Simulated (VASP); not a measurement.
# InAs: what each functional gives, and what it costs

Aim: the band gap of InAs at many levels of theory on one cell, with the cost of each. The levels: LDA, PBEsol, PBE, r2SCAN, TB-mBJ, LAK, HSE06, HSEsol, PBE + SOC, HSE06 + SOC and TB-mBJ + SOC. LASPH is on for some levels and off for others; the table marks which. The start is a cell from a database of measured crystal structures.

Calculated with VASP 6.6.1; LDA; plane waves and PAW (In_d, As), in the first sound run; inputs show where later runs differ.

Report form: the programs' logs are mostly left out.

## (1) The starting structure

It takes space group F-43m (No. 216, cubic). The conventional cell has a = 6.058 Å, b = 6.058 Å, c = 6.058 Å, α = 90.00°, β = 90.00°, γ = 90.00°. In has 4 As at 2.62 Å nearest. Nearest to As lie 4 In at 2.62 Å. Farther neighbours are not listed.

Structure file:

```xyz
2
Lattice="0.0000 3.0290 3.0290 3.0290 0.0000 3.0290 3.0290 3.0290 0.0000" Properties=species:S:1:pos:R:3 pbc="T T T"
In    0.0000    0.0000    0.0000
As    1.5145    1.5145    1.5145
```

## (2) Bands with LDA, k 4×4×4

The mesh alone shows little of the dispersion and can miss band extrema, so KPOINTS_OPT adds a path through the symmetry points after the self-consistent cycle. LDA, the lowest rung, knows the local density alone.

Input file INCAR:

```
SYSTEM = InAs
PREC = Accurate
ENCUT = 400
EDIFF = 1E-06
NELM = 100
ISMEAR = 0
SIGMA = 0.02
LREAL = .FALSE.
ALGO = Normal
GGA = CA
NBANDS = 21
LORBIT = 11
LWAVE = .FALSE.
LCHARG = .FALSE.
KPAR = 4
```

Input file POSCAR:

```
InAs
1.0
    0.0000000000      3.0290000000      3.0290000000
    3.0290000000      0.0000000000      3.0290000000
    3.0290000000      3.0290000000      0.0000000000
In As
1 1
Direct
    0.0000000000      0.0000000000      0.0000000000
    0.2500000000      0.2500000000      0.2500000000
```

Input file KPOINTS:

```
Automatic mesh
0
Gamma
4 4 4
0 0 0
```

Input file KPOINTS_OPT:

```
Line mode
16
Line-mode
Reciprocal
  0.00000000   0.00000000   0.00000000 GAMMA
  0.50000000   0.00000000   0.50000000 X

  0.50000000   0.00000000   0.50000000 X
  0.50000000   0.25000000   0.75000000 W

  0.50000000   0.25000000   0.75000000 W
  0.37500000   0.37500000   0.75000000 K

  0.37500000   0.37500000   0.75000000 K
  0.00000000   0.00000000   0.00000000 GAMMA

  0.00000000   0.00000000   0.00000000 GAMMA
  0.50000000   0.50000000   0.50000000 L

  0.50000000   0.50000000   0.50000000 L
  0.62500000   0.25000000   0.62500000 U

  0.62500000   0.25000000   0.62500000 U
  0.50000000   0.25000000   0.75000000 W

  0.50000000   0.25000000   0.75000000 W
  0.50000000   0.50000000   0.50000000 L

  0.50000000   0.50000000   0.50000000 L
  0.37500000   0.37500000   0.75000000 K

  0.62500000   0.25000000   0.62500000 U
  0.50000000   0.00000000   0.50000000 X
```

The projector-augmented-wave data sets are In_d and As (PBE family, release 64).

Run with:

```
> mpirun -np 4 vasp_std
```

Run time: 22 s. Hardware: 4 MPI ranks of AMD EPYC 7R43, shared host; peak memory 0.49 GiB; 83 s of CPU time.

The k-mesh is coarse for a metal. Spin-orbit coupling is off here; it can split and shift levels that hold much weight on In by tenths of an eV or more. The PAW data sets were made with PBE, though LDA sets exist; this is a small mismatch. The electron count would fill whole bands, but the bands touch or overlap. That can be a semimetal, a small gap that the functional closes or, with several bands partly filled, an ordinary metal.

Numbers from this step:

* SCF cycles: 12
* electrons: 18
* bands: 21
* irreducible k-points: 8
* symmetry operations: 24
* free energy (TOTEN): -8.927 eV
* energy at zero smearing: -8.927 eV
* Fermi energy: 4.213 eV
* pressure: -0.1210 GPa
* metallic, judged on the points sampled: yes

The electronic bands at the labelled points (eV, zero at the Fermi level; # counts the bands kept in this run):

| point | #1 | #2 | #3 | #4 | #5 | #6 | #7 |
| --- | --- | --- | --- | --- | --- | --- | --- |
| Γ | -0.44 | -0.01 | -0.01 | -0.01 | 3.77 | 3.77 | 3.77 |
| 0.47 of the way | -3.58 | -1.34 | -1.34 | 2.22 | 2.59 | 5.90 | 5.90 |
| X | -5.94 | -2.35 | -2.35 | 1.38 | 1.92 | 8.96 | 9.07 |
| 0.47 of the way | -5.88 | -2.66 | -2.64 | 2.21 | 2.68 | 7.35 | 7.63 |
| W | -5.80 | -2.99 | -2.92 | 4.09 | 4.17 | 4.81 | 5.92 |
| 0.47 of the way | -5.80 | -3.21 | -2.45 | 2.86 | 4.18 | 5.80 | 6.52 |
| K | -5.80 | -3.32 | -1.98 | 1.95 | 4.14 | 7.11 | 7.28 |
| 0.47 of the way | -4.38 | -2.25 | -0.69 | 2.27 | 4.47 | 4.79 | 4.94 |
| Γ | -0.44 | -0.01 | -0.01 | -0.01 | 3.77 | 3.77 | 3.77 |
| 0.47 of the way | -3.56 | -0.54 | -0.54 | 1.08 | 4.45 | 4.45 | 4.81 |
| L | -5.85 | -1.01 | -1.01 | 0.76 | 4.56 | 4.56 | 6.64 |
| 0.47 of the way | -5.75 | -2.49 | -1.38 | 2.10 | 4.19 | 5.43 | 6.71 |
| U | -5.80 | -3.32 | -1.98 | 1.95 | 4.14 | 7.11 | 7.28 |
| 0.47 of the way | -5.80 | -3.24 | -2.36 | 2.67 | 4.18 | 5.98 | 6.64 |
| W | -5.80 | -2.99 | -2.92 | 4.09 | 4.17 | 4.81 | 5.92 |
| 0.47 of the way | -5.71 | -2.89 | -1.76 | 2.77 | 3.91 | 5.67 | 7.01 |
| L | -5.85 | -1.01 | -1.01 | 0.76 | 4.56 | 4.56 | 6.64 |
| 0.47 of the way | -5.75 | -2.49 | -1.38 | 2.10 | 4.19 | 5.43 | 6.71 |
| K | -5.80 | -3.32 | -1.98 | 1.95 | 4.14 | 7.11 | 7.28 |
| jump to U | -5.80 | -3.32 | -1.98 | 1.95 | 4.14 | 7.11 | 7.28 |
| 0.47 of the way | -5.90 | -2.82 | -2.24 | 1.68 | 2.63 | 7.99 | 8.34 |
| X | -5.94 | -2.35 | -2.35 | 1.38 | 1.92 | 8.96 | 9.07 |

Of the projections kept (In, As), the largest for each band there, as a share of the weight inside these atoms' spheres; weight between the spheres isn't counted:

| point | #1 | #2 | #3 | #4 | #5 | #6 | #7 |
| --- | --- | --- | --- | --- | --- | --- | --- |
| Γ | In 0.53 | As 0.77 | As 0.77 | As 0.77 | In 0.83 | In 0.83 | In 0.83 |
| X | In 0.75 | As 0.62 | As 0.62 | In 0.69 | In 0.62 | As 0.84 | In 0.53 |
| W | In 0.76 | As 0.62 | As 0.56 | As 0.58 | As 0.71 | In 0.72 | In 0.73 |
| K | In 0.75 | As 0.58 | As 0.63 | In 0.65 | As 0.58 | In 0.61 | In 0.54 |
| Γ | In 0.53 | As 0.77 | As 0.77 | As 0.77 | In 0.83 | In 0.83 | In 0.83 |
| L | In 0.66 | As 0.68 | As 0.68 | In 0.63 | In 0.71 | In 0.71 | As 0.69 |

There is no gap at this level: valence and conduction bands touch or overlap by little, or lie apart by less than the smearing. Semilocal levels underestimate gaps, so a small one may be lost here.

## (3) Bands with PBEsol, k 4×4×4

This step: PBEsol; plane waves and PAW (In_d, As) (VASP 6.6.1).

PBEsol restores the gradient expansion of exchange and is tuned for the cells of solids.

INCAR, as its differences from that of step 2:

```diff
@@ -9,3 +9,3 @@
 ALGO = Normal
-GGA = CA
+GGA = PS
 NBANDS = 21
```

POSCAR is that of step 2.

KPOINTS is that of step 2.

KPOINTS_OPT is that of step 2.

Run with:

```
> mpirun -np 4 vasp_std
```

Run time: 23 s. Hardware: 4 MPI ranks; peak memory 0.49 GiB; 86 s of CPU time.

The PAW data sets were made with PBE, which is usual practice but a small mismatch for other functionals.

Numbers from this step:

```
free energy (TOTEN)     : -8.344 eV
energy at zero smearing : -8.343 eV
Fermi energy            : 4.368 eV
pressure                : 1.468 GPa
```

The electronic bands at the labelled points (eV, zero at the Fermi level; # counts the bands kept in this run):

| point | #1 | #2 | #3 | #4 | #5 | #6 | #7 |
| --- | --- | --- | --- | --- | --- | --- | --- |
| Γ | -0.33 | -0.01 | -0.01 | -0.01 | 3.81 | 3.81 | 3.81 |
| 0.47 of the way | -3.53 | -1.33 | -1.33 | 2.26 | 2.65 | 5.94 | 5.94 |
| X | -5.89 | -2.34 | -2.34 | 1.41 | 1.95 | 9.04 | 9.15 |
| 0.47 of the way | -5.83 | -2.65 | -2.63 | 2.24 | 2.71 | 7.40 | 7.68 |
| W | -5.75 | -2.99 | -2.91 | 4.14 | 4.18 | 4.87 | 5.94 |
| 0.47 of the way | -5.75 | -3.20 | -2.44 | 2.89 | 4.22 | 5.84 | 6.56 |
| K | -5.75 | -3.31 | -1.97 | 1.99 | 4.18 | 7.17 | 7.32 |
| 0.47 of the way | -4.33 | -2.24 | -0.68 | 2.33 | 4.51 | 4.83 | 4.97 |
| Γ | -0.33 | -0.01 | -0.01 | -0.01 | 3.81 | 3.81 | 3.81 |
| 0.47 of the way | -3.52 | -0.53 | -0.53 | 1.15 | 4.49 | 4.49 | 4.85 |
| L | -5.81 | -1.00 | -1.00 | 0.83 | 4.58 | 4.58 | 6.68 |
| 0.47 of the way | -5.71 | -2.47 | -1.37 | 2.15 | 4.21 | 5.45 | 6.75 |
| U | -5.75 | -3.31 | -1.97 | 1.99 | 4.18 | 7.17 | 7.32 |
| 0.47 of the way | -5.75 | -3.23 | -2.35 | 2.70 | 4.21 | 6.03 | 6.68 |
| W | -5.75 | -2.99 | -2.91 | 4.14 | 4.18 | 4.87 | 5.94 |
| 0.47 of the way | -5.67 | -2.87 | -1.75 | 2.83 | 3.93 | 5.71 | 7.05 |
| L | -5.81 | -1.00 | -1.00 | 0.83 | 4.58 | 4.58 | 6.68 |
| 0.47 of the way | -5.71 | -2.47 | -1.37 | 2.15 | 4.21 | 5.45 | 6.75 |
| K | -5.75 | -3.31 | -1.97 | 1.99 | 4.18 | 7.17 | 7.32 |
| jump to U | -5.75 | -3.31 | -1.97 | 1.99 | 4.18 | 7.17 | 7.32 |
| 0.47 of the way | -5.85 | -2.81 | -2.23 | 1.71 | 2.67 | 8.05 | 8.39 |
| X | -5.89 | -2.34 | -2.34 | 1.41 | 1.95 | 9.04 | 9.15 |

Of the projections kept (In, As), the largest for each band there, as a share of the weight inside these atoms' spheres; weight between the spheres isn't counted:

| point | #1 | #2 | #3 | #4 | #5 | #6 | #7 |
| --- | --- | --- | --- | --- | --- | --- | --- |
| Γ | In 0.53 | As 0.77 | As 0.77 | As 0.77 | In 0.83 | In 0.83 | In 0.83 |
| X | In 0.75 | As 0.62 | As 0.62 | In 0.69 | In 0.63 | As 0.84 | In 0.53 |
| W | In 0.76 | As 0.62 | As 0.56 | As 0.58 | As 0.71 | In 0.72 | In 0.72 |
| K | In 0.75 | As 0.58 | As 0.63 | In 0.65 | As 0.57 | In 0.60 | In 0.53 |
| Γ | In 0.53 | As 0.77 | As 0.77 | As 0.77 | In 0.83 | In 0.83 | In 0.83 |
| L | In 0.66 | As 0.68 | As 0.68 | In 0.63 | In 0.71 | In 0.71 | As 0.69 |

There is no gap at this level: valence and conduction bands touch or overlap by little, or lie apart by less than the smearing. Semilocal levels underestimate gaps, so a small one may be lost here.

## (4) Bands with PBE, k 4×4×4

This step: PBE; plane waves and PAW (In_d, As) (VASP 6.6.1).

PBE, the usual starting point, adds the gradient of the density.

INCAR, as its differences from that of step 3:

```diff
@@ -9,3 +9,3 @@
 ALGO = Normal
-GGA = PS
+GGA = PE
 NBANDS = 21
```

POSCAR is that of step 3.

KPOINTS is that of step 3.

KPOINTS_OPT is that of step 3.

Run with:

```
> mpirun -np 4 vasp_std
```

Elapsed: 23 s, on 4 MPI ranks; peak memory 0.52 GiB; 87 s of CPU time.

At this level the cell is under a pressure of 4.2 GPa, so at these settings it is away from equilibrium.

The electronic bands at the labelled points (eV, zero at the Fermi level; # counts the bands kept in this run):

| point | #1 | #2 | #3 | #4 | #5 | #6 | #7 |
| --- | --- | --- | --- | --- | --- | --- | --- |
| Γ | -0.24 | -0.01 | -0.01 | -0.01 | 3.87 | 3.87 | 3.87 |
| 0.47 of the way | -3.49 | -1.32 | -1.32 | 2.35 | 2.71 | 5.98 | 5.98 |
| X | -5.84 | -2.32 | -2.32 | 1.52 | 2.04 | 9.15 | 9.21 |
| 0.47 of the way | -5.78 | -2.62 | -2.59 | 2.34 | 2.78 | 7.47 | 7.76 |
| W | -5.70 | -2.95 | -2.87 | 4.17 | 4.27 | 4.95 | 6.06 |
| 0.47 of the way | -5.70 | -3.16 | -2.41 | 2.97 | 4.28 | 5.92 | 6.66 |
| K | -5.71 | -3.26 | -1.95 | 2.08 | 4.24 | 7.26 | 7.36 |
| 0.47 of the way | -4.29 | -2.20 | -0.67 | 2.39 | 4.60 | 4.87 | 5.06 |
| Γ | -0.24 | -0.01 | -0.01 | -0.01 | 3.87 | 3.87 | 3.87 |
| 0.47 of the way | -3.48 | -0.53 | -0.53 | 1.23 | 4.54 | 4.54 | 4.94 |
| L | -5.76 | -0.99 | -0.99 | 0.92 | 4.64 | 4.64 | 6.83 |
| 0.47 of the way | -5.65 | -2.44 | -1.35 | 2.22 | 4.30 | 5.51 | 6.84 |
| U | -5.71 | -3.26 | -1.95 | 2.08 | 4.24 | 7.26 | 7.36 |
| 0.47 of the way | -5.70 | -3.18 | -2.32 | 2.79 | 4.27 | 6.10 | 6.78 |
| W | -5.70 | -2.95 | -2.87 | 4.17 | 4.27 | 4.95 | 6.06 |
| 0.47 of the way | -5.62 | -2.83 | -1.73 | 2.89 | 4.03 | 5.76 | 7.13 |
| L | -5.76 | -0.99 | -0.99 | 0.92 | 4.64 | 4.64 | 6.83 |
| 0.47 of the way | -5.65 | -2.44 | -1.35 | 2.22 | 4.30 | 5.51 | 6.84 |
| K | -5.71 | -3.26 | -1.95 | 2.08 | 4.24 | 7.26 | 7.36 |
| jump to U | -5.71 | -3.26 | -1.95 | 2.08 | 4.24 | 7.26 | 7.36 |
| 0.47 of the way | -5.80 | -2.77 | -2.21 | 1.81 | 2.74 | 8.13 | 8.44 |
| X | -5.84 | -2.32 | -2.32 | 1.52 | 2.04 | 9.15 | 9.21 |

Of the projections kept (In, As), the largest for each band there, as a share of the weight inside these atoms' spheres; weight between the spheres isn't counted:

| point | #1 | #2 | #3 | #4 | #5 | #6 | #7 |
| --- | --- | --- | --- | --- | --- | --- | --- |
| Γ | In 0.54 | As 0.77 | As 0.77 | As 0.77 | In 0.83 | In 0.83 | In 0.83 |
| X | In 0.75 | As 0.62 | As 0.62 | In 0.69 | In 0.62 | As 0.84 | In 0.53 |
| W | In 0.76 | As 0.62 | As 0.57 | As 0.57 | As 0.71 | In 0.72 | In 0.72 |
| K | In 0.74 | As 0.59 | As 0.63 | In 0.65 | As 0.57 | In 0.61 | In 0.54 |
| Γ | In 0.54 | As 0.77 | As 0.77 | As 0.77 | In 0.83 | In 0.83 | In 0.83 |
| L | In 0.65 | As 0.68 | As 0.68 | In 0.64 | In 0.71 | In 0.71 | As 0.69 |

There is no gap at this level: valence and conduction bands touch or overlap by little, or lie apart by less than the smearing. Semilocal levels underestimate gaps, so a small one may be lost here.

## (5) Bands with r2SCAN, k 4×4×4

This step: r2SCAN; plane waves and PAW (In_d, As) (VASP 6.6.1).

r2SCAN adds the kinetic-energy density, costs more than a GGA and is run with LASPH.

INCAR, as its differences from that of step 4:

```diff
@@ -9,3 +9,4 @@
 ALGO = Normal
-GGA = PE
+METAGGA = R2SCAN
+LASPH = .TRUE.
 NBANDS = 21
```

POSCAR is that of step 4.

KPOINTS is that of step 4.

KPOINTS_OPT is that of step 4.

Run with:

```
> mpirun -np 4 vasp_std
```

The job ended after 95 s (4 MPI ranks; peak memory 0.53 GiB).

The electronic bands at the labelled points (eV, zero at the valence-band top; v1 is the highest filled band, c1 the lowest empty one):

| point | v3 | v2 | v1 | c1 | c2 | c3 | c4 |
| --- | --- | --- | --- | --- | --- | --- | --- |
| Γ | 0.00 | 0.00 | 0.00 | 0.21 | 4.24 | 4.24 | 4.24 |
| 0.47 of the way | -3.45 | -1.34 | -1.34 | 2.66 | 3.08 | 6.45 | 6.45 |
| X | -5.93 | -2.38 | -2.38 | 1.80 | 2.33 | 9.79 | 9.89 |
| 0.47 of the way | -5.87 | -2.69 | -2.65 | 2.64 | 3.10 | 8.03 | 8.30 |
| W | -5.78 | -3.02 | -2.93 | 4.56 | 4.57 | 5.45 | 6.47 |
| 0.47 of the way | -5.78 | -3.24 | -2.46 | 3.30 | 4.64 | 6.40 | 7.12 |
| K | -5.79 | -3.34 | -2.00 | 2.39 | 4.60 | 7.82 | 7.88 |
| 0.47 of the way | -4.31 | -2.24 | -0.68 | 2.78 | 5.00 | 5.28 | 5.44 |
| Γ | 0.00 | 0.00 | 0.00 | 0.21 | 4.24 | 4.24 | 4.24 |
| 0.47 of the way | -3.47 | -0.53 | -0.53 | 1.60 | 4.93 | 4.93 | 5.35 |
| L | -5.87 | -1.01 | -1.01 | 1.29 | 5.01 | 5.01 | 7.25 |
| 0.47 of the way | -5.75 | -2.46 | -1.39 | 2.58 | 4.65 | 5.92 | 7.33 |
| U | -5.79 | -3.34 | -2.00 | 2.39 | 4.60 | 7.82 | 7.88 |
| 0.47 of the way | -5.78 | -3.26 | -2.37 | 3.11 | 4.64 | 6.59 | 7.25 |
| W | -5.78 | -3.02 | -2.93 | 4.56 | 4.57 | 5.45 | 6.47 |
| 0.47 of the way | -5.71 | -2.88 | -1.77 | 3.26 | 4.37 | 6.20 | 7.63 |
| L | -5.87 | -1.01 | -1.01 | 1.29 | 5.01 | 5.01 | 7.25 |
| 0.47 of the way | -5.75 | -2.46 | -1.39 | 2.58 | 4.65 | 5.92 | 7.33 |
| K | -5.79 | -3.34 | -2.00 | 2.39 | 4.60 | 7.82 | 7.88 |
| jump to U | -5.79 | -3.34 | -2.00 | 2.39 | 4.60 | 7.82 | 7.88 |
| 0.47 of the way | -5.89 | -2.84 | -2.27 | 2.10 | 3.06 | 8.73 | 9.03 |
| X | -5.93 | -2.38 | -2.38 | 1.80 | 2.33 | 9.79 | 9.89 |

Of the projections kept (In, As), the largest for each band there, as a share of the weight inside these atoms' spheres; weight between the spheres isn't counted:

| point | v3 | v2 | v1 | c1 | c2 | c3 | c4 |
| --- | --- | --- | --- | --- | --- | --- | --- |
| Γ | As 0.77 | As 0.77 | As 0.77 | In 0.53 | In 0.83 | In 0.83 | In 0.83 |
| X | In 0.74 | As 0.62 | As 0.62 | In 0.69 | In 0.63 | As 0.83 | In 0.54 |
| W | In 0.75 | As 0.62 | As 0.56 | As 0.70 | As 0.57 | In 0.72 | In 0.72 |
| K | In 0.73 | As 0.58 | As 0.63 | In 0.65 | As 0.57 | In 0.59 | In 0.54 |
| Γ | As 0.77 | As 0.77 | As 0.77 | In 0.53 | In 0.83 | In 0.83 | In 0.83 |
| L | In 0.65 | As 0.68 | As 0.68 | In 0.64 | In 0.72 | In 0.72 | As 0.68 |

The gap is 0.21 eV, direct at Γ. LDA gave none; this run took 4.3 times the core time.

## (6) Bands with TB-mBJ, k 4×4×4

This step: TB-mBJ; plane waves and PAW (In_d, As) (VASP 6.6.1).

TB-mBJ is a local potential fitted to gaps: it costs far less than a hybrid but gives no energy.

INCAR, as its differences from that of step 5:

```diff
@@ -4,3 +4,3 @@
 EDIFF = 1E-06
-NELM = 100
+NELM = 150
 ISMEAR = 0
@@ -9,3 +9,3 @@
 ALGO = Normal
-METAGGA = R2SCAN
+METAGGA = MBJ
 LASPH = .TRUE.
```

POSCAR is that of step 5.

KPOINTS is that of step 5.

KPOINTS_OPT is that of step 5.

Run with:

```
> mpirun -np 4 vasp_std
```

The job ended after 62 s (4 MPI ranks; peak memory 0.53 GiB).

This functional is a potential without an energy, so its energies, forces and stress mean nothing and are not read.

The electronic bands at the labelled points (eV, zero at the valence-band top; v1 is the highest filled band, c1 the lowest empty one):

| point | v3 | v2 | v1 | c1 | c2 | c3 | c4 |
| --- | --- | --- | --- | --- | --- | --- | --- |
| Γ | 0.00 | 0.00 | 0.00 | 0.73 | 4.35 | 4.35 | 4.35 |
| 0.47 of the way | -3.09 | -1.20 | -1.20 | 2.94 | 3.35 | 6.41 | 6.41 |
| X | -5.44 | -2.15 | -2.15 | 2.22 | 2.63 | 9.87 | 9.89 |
| 0.47 of the way | -5.38 | -2.42 | -2.38 | 2.98 | 3.33 | 8.03 | 8.32 |
| W | -5.30 | -2.71 | -2.61 | 4.63 | 4.75 | 5.62 | 6.60 |
| 0.47 of the way | -5.30 | -2.90 | -2.20 | 3.55 | 4.77 | 6.49 | 7.21 |
| K | -5.31 | -2.99 | -1.80 | 2.73 | 4.74 | 7.79 | 7.93 |
| 0.47 of the way | -3.91 | -1.98 | -0.61 | 3.02 | 5.15 | 5.33 | 5.61 |
| Γ | 0.00 | 0.00 | 0.00 | 0.73 | 4.35 | 4.35 | 4.35 |
| 0.47 of the way | -3.11 | -0.47 | -0.47 | 1.96 | 4.99 | 4.99 | 5.50 |
| L | -5.36 | -0.91 | -0.91 | 1.68 | 5.08 | 5.08 | 7.68 |
| 0.47 of the way | -5.26 | -2.19 | -1.25 | 2.84 | 4.82 | 5.92 | 7.46 |
| U | -5.31 | -2.99 | -1.80 | 2.73 | 4.74 | 7.79 | 7.93 |
| 0.47 of the way | -5.30 | -2.92 | -2.13 | 3.37 | 4.77 | 6.67 | 7.33 |
| W | -5.30 | -2.71 | -2.61 | 4.63 | 4.75 | 5.62 | 6.60 |
| 0.47 of the way | -5.22 | -2.57 | -1.58 | 3.46 | 4.58 | 6.23 | 7.66 |
| L | -5.36 | -0.91 | -0.91 | 1.68 | 5.08 | 5.08 | 7.68 |
| 0.47 of the way | -5.26 | -2.19 | -1.25 | 2.84 | 4.82 | 5.92 | 7.46 |
| K | -5.31 | -2.99 | -1.80 | 2.73 | 4.74 | 7.79 | 7.93 |
| jump to U | -5.31 | -2.99 | -1.80 | 2.73 | 4.74 | 7.79 | 7.93 |
| 0.47 of the way | -5.40 | -2.55 | -2.05 | 2.47 | 3.30 | 8.77 | 8.92 |
| X | -5.44 | -2.15 | -2.15 | 2.22 | 2.63 | 9.87 | 9.89 |

Of the projections kept (In, As), the largest for each band there, as a share of the weight inside these atoms' spheres; weight between the spheres isn't counted:

| point | v3 | v2 | v1 | c1 | c2 | c3 | c4 |
| --- | --- | --- | --- | --- | --- | --- | --- |
| Γ | As 0.77 | As 0.77 | As 0.77 | In 0.53 | In 0.83 | In 0.83 | In 0.83 |
| X | In 0.71 | As 0.63 | As 0.63 | In 0.69 | In 0.62 | As 0.82 | In 0.57 |
| W | In 0.72 | As 0.63 | As 0.58 | As 0.57 | As 0.67 | In 0.71 | In 0.71 |
| K | In 0.71 | As 0.60 | As 0.64 | In 0.65 | As 0.57 | In 0.54 | In 0.56 |
| Γ | As 0.77 | As 0.77 | As 0.77 | In 0.53 | In 0.83 | In 0.83 | In 0.83 |
| L | In 0.62 | As 0.69 | As 0.69 | In 0.63 | In 0.72 | In 0.72 | As 0.69 |

The gap is 0.73 eV, direct at Γ. LDA gave none; this run took 2.8 times the core time.

(Continued in part 2 of 3.)

[Lines on the potential files, build, host, timing and source positions are cut from VASP's logs without a mark.]

[Logs are printed without paths, hosts, clocks, repeated set-up lines and the standing remarks that a program may print on its own settings, such as how far it seeks lower states.]

[Hosts, paths, dates, database ids (printed as entryN), source tags and the programs' standing remarks are cut or masked in the printed files.]

[A measured line is paired with the nearest computed mode of its activity, which favours agreement.]

[In band tables of VASP the shares of atoms and orbitals are scaled to a sum of 1 inside the atoms' spheres.]
